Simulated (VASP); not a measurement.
# TcPt (P-6m2) in VASP: notebook

The runs below take TcPt through single point, with PBEsol.

All numbers are computed with VASP 6.6.1; they aren't measurements. Logs are shortened: lines on timing, memory, paths and dates and some standing lists are left out, and cuts for length are marked.

### 1 The cell of the first run

Symmetry: P-6m2, No. 187, hexagonal system. Conventional cell: a = 2.690 Å, b = 2.690 Å, c = 4.486 Å, α = 90.00°, β = 90.00°, γ = 120.00°. Within 3.5 Å of Tc (site symmetry -6m2) lie 6 Tc at 2.69 Å and 6 Pt at 2.73 Å. Pt (site symmetry -6m2) has 6 Pt at 2.69 Å and 6 Tc at 2.73 Å within 3.5 Å.

### 2 Single point, PBEsol

INCAR

```
SYSTEM = TcPt
  PREC = Accurate
  ENCUT = 500
  EDIFF = 1E-6
  ISMEAR = -1
  SIGMA = 0.1
  LREAL = .FALSE.
  LASPH = .TRUE.
  NELM = 120
  ALGO = Normal
  ISIF = 2
  LWAVE = .FALSE.
  LCHARG = .TRUE.
  GGA = PS
  LELF = .TRUE.
  LVHAR = .TRUE.
  NBANDS = 18
  GGA_COMPAT = .FALSE.
```

KPOINTS

```
regular mesh
0
G
  14 14 8
  0 0 0
```

POSCAR

```
TcPt
1.0
    2.6899490560      0.0000000000      0.0000000000
   -1.3449745280      2.3295642193      0.0000000000
    0.0000000000      0.0000000000      4.4858650000
Tc Pt
1 1
Direct
    0.6666666667      0.3333333333      0.0000000000
    0.0000000000      0.0000000000      0.5000000000
```

Potentials or basis: VASP PAW PBE potentials, release 64 (Tc_pv, Pt).

Command:

```
$ cat potpaw_PBE.64/Tc_pv/POTCAR potpaw_PBE.64/Pt/POTCAR > POTCAR
$ mpirun -np 1 vasp_std > vasp.out
```

OUTCAR:

```text
SYSTEM = TcPt
   PREC = Accurate
   ENCUT = 500
   EDIFF = 1E-6
   ISMEAR = -1
   LREAL = .FALSE.
   LASPH = .TRUE.
   NELM = 120
   ISIF = 2
   GGA = PS

 ion  position               nearest neighbor table
   1  0.667  0.333  0.000-   2 2.73   2 2.73   2 2.73   2 2.73   2 2.73   2 2.73
   2  0.000  0.000  0.500-   1 2.73   1 2.73   1 2.73   1 2.73   1 2.73   1 2.73

  LATTYP: Found a hexagonal cell.
 ALAT       =     2.6899490560
 C/A-ratio  =     1.6676393889

  Lattice vectors:

 A1 = (   2.6899490560,   0.0000000000,   0.0000000000)
 A2 = (  -1.3449745280,   2.3295642193,   0.0000000000)
 A3 = (   0.0000000000,   0.0000000000,   4.4858650000)

Analysis of symmetry for initial positions (statically):
=====================================================================
 Subroutine PRICEL returns:
 Original cell was already a primitive cell.

 Routine SETGRP: Setting up the symmetry group for a
 hexagonal supercell.

 Subroutine GETGRP returns: Found 12 space group operations
 (whereof 12 operations were pure point group operations)
 out of a pool of 24 trial point group operations.

The static configuration has the point symmetry D_3h.

Analysis of symmetry for dynamics (positions and initial velocities):
=====================================================================
 Subroutine PRICEL returns:
 Original cell was already a primitive cell.

 Routine SETGRP: Setting up the symmetry group for a
 hexagonal supercell.

 Subroutine GETGRP returns: Found 12 space group operations
 (whereof 12 operations were pure point group operations)
 out of a pool of 24 trial point group operations.

The dynamic configuration has the point symmetry D_3h.

 Subroutine INISYM returns: Found 12 space group operations
 (whereof 12 operations are pure point group operations),
 and found     1 'primitive' translations

----------------------------------------------------------------------------------------

                                     Primitive cell

  volume of cell :      28.1103

  direct lattice vectors                    reciprocal lattice vectors
     2.689949056  0.000000000  0.000000000     0.371754252  0.214632417  0.000000000
    -1.344974528  2.329564219  0.000000000     0.000000000  0.429264835  0.000000000
     0.000000000  0.000000000  4.485865000     0.000000000  0.000000000  0.222922446

  length of vectors
     2.689949056  2.689949058  4.485865000     0.429264835  0.429264835  0.222922446

  position of ions in fractional coordinates (direct lattice)
     0.666666667  0.333333333  0.000000000
     0.000000000  0.000000000  0.500000000

  ion indices of the primitive-cell ions
   primitive index   ion index
                 1           1
                 2           2

----------------------------------------------------------------------------------------

 KPOINTS: regular mesh

Automatic generation of k-mesh.
 Grid dimensions read from file:
 generate k-points for:   14   14    8

 Generating k-lattice:

  Cartesian coordinates                     Fractional coordinates (reciprocal lattice)
     0.026553875  0.015330887  0.000000000     0.071428571  0.000000000  0.000000000
     0.000000000  0.030661774  0.000000000     0.000000000  0.071428571  0.000000000
     0.000000000  0.000000000  0.027865306     0.000000000  0.000000000  0.125000000

  Length of vectors
     0.030661774  0.030661774  0.027865306

  Shift w.r.t. Gamma in fractional coordinates (k-lattice)
     0.000000000  0.000000000  0.000000000

 Subroutine IBZKPT returns following result:
 ===========================================

 Found    120 irreducible k-points:

 Following reciprocal coordinates:
            Coordinates               Weight
  0.000000  0.000000  0.000000      1.000000
  0.071429  0.000000  0.000000      6.000000
  0.142857  0.000000  0.000000      6.000000
  0.214286  0.000000  0.000000      6.000000
  0.285714  0.000000  0.000000      6.000000
  0.357143  0.000000  0.000000      6.000000
[... 16 lines left out ...]
  0.285714  0.285714  0.000000      6.000000
  0.357143  0.285714  0.000000      6.000000
 [... further k-points ...]
   k-points           NKPTS =    120   k-points in BZ     NKDIM =    120   number of bands    NBANDS=     18
   number of dos      NEDOS =    301   number of ions     NIONS =      2
   total plane-waves  NPLWV =  14400
   dimension x,y,z NGX =    20 NGY =   20 NGZ =   36
   dimension x,y,z NGXF=    40 NGYF=   40 NGZF=   72
   ions per type =               1   1
   NGX,Y,Z   is equivalent  to a cutoff of  12.36, 12.36, 13.34 a.u.
   NGXF,Y,Z  is equivalent  to a cutoff of  24.72, 24.72, 26.68 a.u.
 SYSTEM =  TcPt
   PREC   = accura    normal or accurate (medium, high low for compatibility)
   ISTART =      0    job   : 0-new  1-cont  2-samecut
   ICHARG =      2    charge: 1-file 2-atom 10-const
   ISPIN  =      1    spin polarized calculation?
   LNONCOLLINEAR =      F non collinear calculations
   LSORBIT =      F    spin-orbit coupling
   LASPH  =      T    aspherical Exc in radial PAW
   ENCUT  =  500.0 eV  36.75 Ry    6.06 a.u.   4.90  4.90  8.18*2*pi/ulx,y,z
   NELM   =    120;   NELMIN=  2; NELMDL= -5     # of ELM steps
   EDIFF  = 0.1E-05   stopping-criterion for ELM
   LREAL  =      F    real-space projection
   EDIFFG = 0.1E-04   stopping-criterion for IOM
   NSW    =      0    number of steps for IOM
   IBRION =     -1    ionic relax: 0-MD 1-quasi-New 2-CG
   NFREE  =      0    steps in history (QN), initial steepest desc. (CG)
   ISIF   =      2    stress and relaxation
   ISYM   =      2    0-nonsym 1-usesym 2-fastsym
   POTIM  = 0.5000    time-step for ionic-motion
   TEBEG  =    0.0;   TEEND  =   0.0 temperature during run
   PSTRESS=    0.0 pullay stress
   NELECT =      23.0000    total number of electrons
   NUPDOWN=      -1.0000    fix difference up-down
   EMIN   =  10.00;   EMAX   =-10.00  energy-range for DOS
   EFERMI =   0.00;   METHOD = LEGACY
   ISMEAR =    -1;   SIGMA  =   0.10  broadening in eV -4-tet -1-fermi 0-gaus
   EFERMI_NEDOS =   21; number of points for ismear=-14 and -15
   IALGO  =     38    algorithm
   IMIX   =      4    mixing-type and parameters
     AMIX     =   0.40;   BMIX     =  1.00
     AMIX_MAG =   1.60;   BMIX_MAG =  1.00
  volume/ion in A,a.u.               =      14.06        94.85
  Fermi-wavevector in a.u.,A,eV,Ry     =   1.531190  2.893530 31.899448  2.344543
  Thomas-Fermi vector in A             =   2.638569
   LORBIT       =      0    0 simple, 1 ext, 2 COOP (PROOUT), +10 PAW based schemes
   GGA     = PS    functional components
   LHFCALC =     F    Hartree Fock is set to
   AEXX    =    0.0000 exact exchange contribution
   IVDW    =     0    specifies the selected vdW correction
   LEPSILON=     F    determine dielectric tensor
   LRPA    =     F    only Hartree local field effects (RPA)
 non-spin polarized calculation
  energy-cutoff  :      500.00
  volume of cell :       28.11
 maximum number of plane-waves:       738
 NGX is ok and might be reduce to    20
   NGX =  9   NGY =  9   NGZ = 17

 number of electron      23.0000001 magnetization

 Free energy of the ion-electron system (eV)
  ---------------------------------------------------
  ext. energy  EPLUGINS =         0.00000000
  ---------------------------------------------------
  free energy    TOTEN  =       -18.39098805 eV

  energy without entropy =      -18.33127713  energy(sigma->0) =      -18.36113259

 E-fermi :  13.1445     XC(G=0): -14.0558

 val. band max:       13.1440239853   @ k =   0.3571   0.1429   0.0000
 cond. band min:      13.1604241445   @ k =   0.5000   0.0000   0.5000
 fundamental gap:      0.0164001592
 Fermi energy:        13.1444804930

 k-point     1 :       0.0000    0.0000    0.0000
  band No.  band energies     occupation
      1     -26.2927      2.00000
      2     -25.4815      2.00000
      3     -25.4815      2.00000
      4       2.8306      2.00000
      5       5.9209      2.00000
      6       8.7809      2.00000
[... 10 lines left out ...]
     17      27.2727      0.00000
     18      28.7515      0.00000

 k-point     2 :       0.0714    0.0000    0.0000
  band No.  band energies     occupation
      1     -26.2849      2.00000
      2     -25.5392      2.00000
      3     -25.4945      2.00000
      4       3.0362      2.00000
      5       6.0701      2.00000
      6       8.6039      2.00000
[... 10 lines left out ...]
     17      27.6492      0.00000
     18      29.0328      0.00000

 k-point     3 :       0.1429    0.0000    0.0000
  band No.  band energies     occupation
      1     -26.2631      2.00000
      2     -25.6990      2.00000
      3     -25.5310      2.00000
      4       3.6205      2.00000
      5       6.4511      2.00000
      6       8.2534      2.00000
[... 10 lines left out ...]
     17      28.4511      0.00000
     18      29.6811      0.00000

 k-point     4 :       0.2143    0.0000    0.0000
  band No.  band energies     occupation
      1     -26.2312      2.00000
      2     -25.9253      2.00000
      3     -25.5833      2.00000
      4       4.4591      2.00000
      5       6.8042      2.00000
      6       8.0788      2.00000
[... 10 lines left out ...]
     17      27.6532      0.00000
     18      29.3407      0.00000

 k-point     5 :       0.2857    0.0000    0.0000
  band No.  band energies     occupation
      1     -26.1957      2.00000
      2     -26.1705      2.00000
      3     -25.6407      2.00000
      4       5.2301      2.00000
      5       6.8581      2.00000
      6       7.6523      2.00000
[... 10 lines left out ...]
     17      25.2030      0.00000
     18      28.1646      0.00000

 k-point     6 :       0.3571    0.0000    0.0000
  band No.  band energies     occupation
      1     -26.3863      2.00000
      2     -26.1634      2.00000
      3     -25.6920      2.00000
      4       5.4861      2.00000
      5       6.9485      2.00000
      6       6.9940      2.00000
[... 307 lines left out ...]
 k-point    21 :       0.2857    0.2143    0.0000
  band No.  band energies     occupation
      1     -26.3958      2.00000
      2     -26.1329      2.00000
      3     -25.9451      2.00000
      4       6.7764      2.00000
      5       6.7948      2.00000
      6       7.6782      2.00000
[... 10 lines left out ...]
     17      23.2002      0.00000
     18      24.2091      0.00000

 k-point    22 :       0.3571    0.2143    0.0000
  band No.  band energies     occupation
      1     -26.4338      2.00000
      2     -26.1207      2.00000
      3     -26.0088      2.00000
      4       6.6242      2.00000
      5       6.6780      2.00000
      6       7.7731      2.00000
[... 10 lines left out ...]
     17      24.3173      0.00000
     18      25.3754      0.00000

 k-point    23 :       0.2857    0.2857    0.0000
  band No.  band energies     occupation
      1     -26.3720      2.00000
      2     -26.1189      2.00000
      3     -26.0884      2.00000
      4       6.6772      2.00000
      5       7.2000      2.00000
      6       8.0002      2.00000
[... 10 lines left out ...]
     17      24.6456      0.00000
     18      25.7713      0.00000

 k-point    24 :       0.3571    0.2857    0.0000
  band No.  band energies     occupation
      1     -26.3355      2.00000
      2     -26.1677      2.00000
      3     -26.1139      2.00000
      4       6.6385      2.00000
      5       7.3245      2.00000
      6       8.0122      2.00000
[... 10 lines left out ...]
     17      26.0608      0.00000
     18      26.7356      0.00000

 [... further k-points ...]
[... 5 lines left out ...]
  --------------------------------------------------------------------------------------
  -------------------------------------------------------------------------------------
  Total        2.0914311      2.0914311     -0.0463251      0.0000000     -0.0000000     -0.0000000
  in kB      119.2035528    119.2035530     -2.6403525      0.0000000     -0.0000000     -0.0000000
  external PRESSURE =      78.5889178 kB  Pullay stress =       0.0000000 kB

 VOLUME and BASIS-vectors are now :
 -----------------------------------------------------------------------------
  energy-cutoff  :      500.00
  volume of cell :       28.11
      direct lattice vectors                 reciprocal lattice vectors
     2.689949056  0.000000000  0.000000000     0.371754252  0.214632417  0.000000000
    -1.344974528  2.329564219  0.000000000     0.000000000  0.429264835  0.000000000
     0.000000000  0.000000000  4.485865000     0.000000000  0.000000000  0.222922446

 POSITION                                       TOTAL-FORCE (eV/Angst)
 -----------------------------------------------------------------------------------
      1.34497      0.77652      0.00000         0.000000      0.000000      0.000000
      0.00000      0.00000      2.24293         0.000000     -0.000000      0.000000
 -----------------------------------------------------------------------------------
    total drift:                               -0.000000      0.000000      0.000000

  FREE ENERGIE OF THE ION-ELECTRON SYSTEM (eV)
  ---------------------------------------------------
  free  energy   TOTEN  =       -18.3909880461 eV

  energy  without entropy=      -18.3312771273  energy(sigma->0) =      -18.36113259
```

It took 40 s on 1 thread of Intel Xeon (Emerald Rapids), shared host; peak memory 0.19 GiB.

What came out:

```yaml
Free_energy: -18.3910 eV
Pressure: 7.9 GPa
Band_gap_on_the_k_mesh: zero (an odd number of electrons rules out a gap without spin polarisation)
```

Caveat: the stress differs along the axes, from -0 to 12 GPa; the PAW data sets were made with another functional, which shifts forces and pressure a little; spin-orbit coupling is left out, which moves the levels of the heavy elements.

(Continued in part 2 of 2.)
